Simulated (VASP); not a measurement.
## Sr3Cd: single point with PBE

The system is Sr3Cd.

```
Sr Cd
1.0
     4.10201    0.00000    0.00000
     0.00000    6.12458    0.00000
     0.00000    0.00000    6.69623
Sr Cd
3 1
Direct
  0.00000 0.00000 0.00317
  0.50000 0.00000 0.49145
  0.50000 0.50000 0.84097
  0.00000 0.50000 0.33108
```

The cell comes from a database or a generator and needn't be the stable form of this composition.

The cell isn't the ideal one: Mg replaced by Cd, lengths x 1.002, strained and moved within the space group.

* Program: VASP 6.6.1
* Task: single point
* Functional: PBE
* Potentials or basis: VASP PAW PBE potentials, release 64 (Sr_sv, Cd)
* Cutoff: 520 eV
* k mesh: 4 × 4 × 4
* Occupations: gaussian, width 0.1 eV
* Spin: no spin polarisation
* Dipole correction: no
* Further INCAR settings: ALGO = Fast; EDIFF = 1e-06; NBANDS = 29

| Quantity | Value |
| --- | --- |
| Pressure | 0.6 GPa |
| Largest force | 0.268 eV/Å |
| Band gap on the k mesh | none (metal or under the smearing width) |

Forces on the atoms (eV/Å):
```
Sr   0.000  0.000  0.206
Sr   0.000  0.000 -0.268
Sr   0.000  0.000  0.028
Cd   0.000  0.000  0.034
```

Stress tensor (GPa, compression positive):
```
0.30 0.00 0.00
0.00 1.29 0.00
0.00 0.00 0.26
```

Levels at points of the mesh, in eV from the Fermi level:
```csv
k point,band 18,band 19,band 20,band 21,band 22,band 23,band 24,band 25
"(0.00, 0.00, 0.00)",-4.79,-1.86,-0.87,-0.30,-0.09,0.47,0.64,2.31
"(0.50, 0.00, 0.00)",-2.87,-1.75,-0.30,-0.11,-0.04,0.63,0.75,1.12
"(0.00, 0.50, 0.00)",-4.12,-2.87,-0.93,-0.53,0.14,0.63,1.60,1.66
"(0.50, 0.50, 0.00)",-2.69,-1.18,-0.98,-0.11,-0.07,0.52,0.71,0.82
"(0.00, 0.00, 0.50)",-4.26,-3.00,-0.48,-0.29,0.08,0.86,1.08,1.69
"(0.50, 0.00, 0.50)",-2.86,-1.30,-0.83,-0.50,-0.15,0.64,0.65,0.72
"(0.00, 0.50, 0.50)",-3.80,-2.14,-2.02,-1.55,1.07,1.10,1.38,1.57
"(0.50, 0.50, 0.50)",-2.84,-0.86,-0.80,-0.42,0.12,0.20,0.20,0.86
```

Wall time 100 s on 1 thread of AMD EPYC 9R45 96-Core Processor (Zen 5), on a shared host, peak memory 0.3 GiB.

Caveat: the k mesh is coarse (spacing up to 0.38 Å⁻¹), so the values aren't converged.
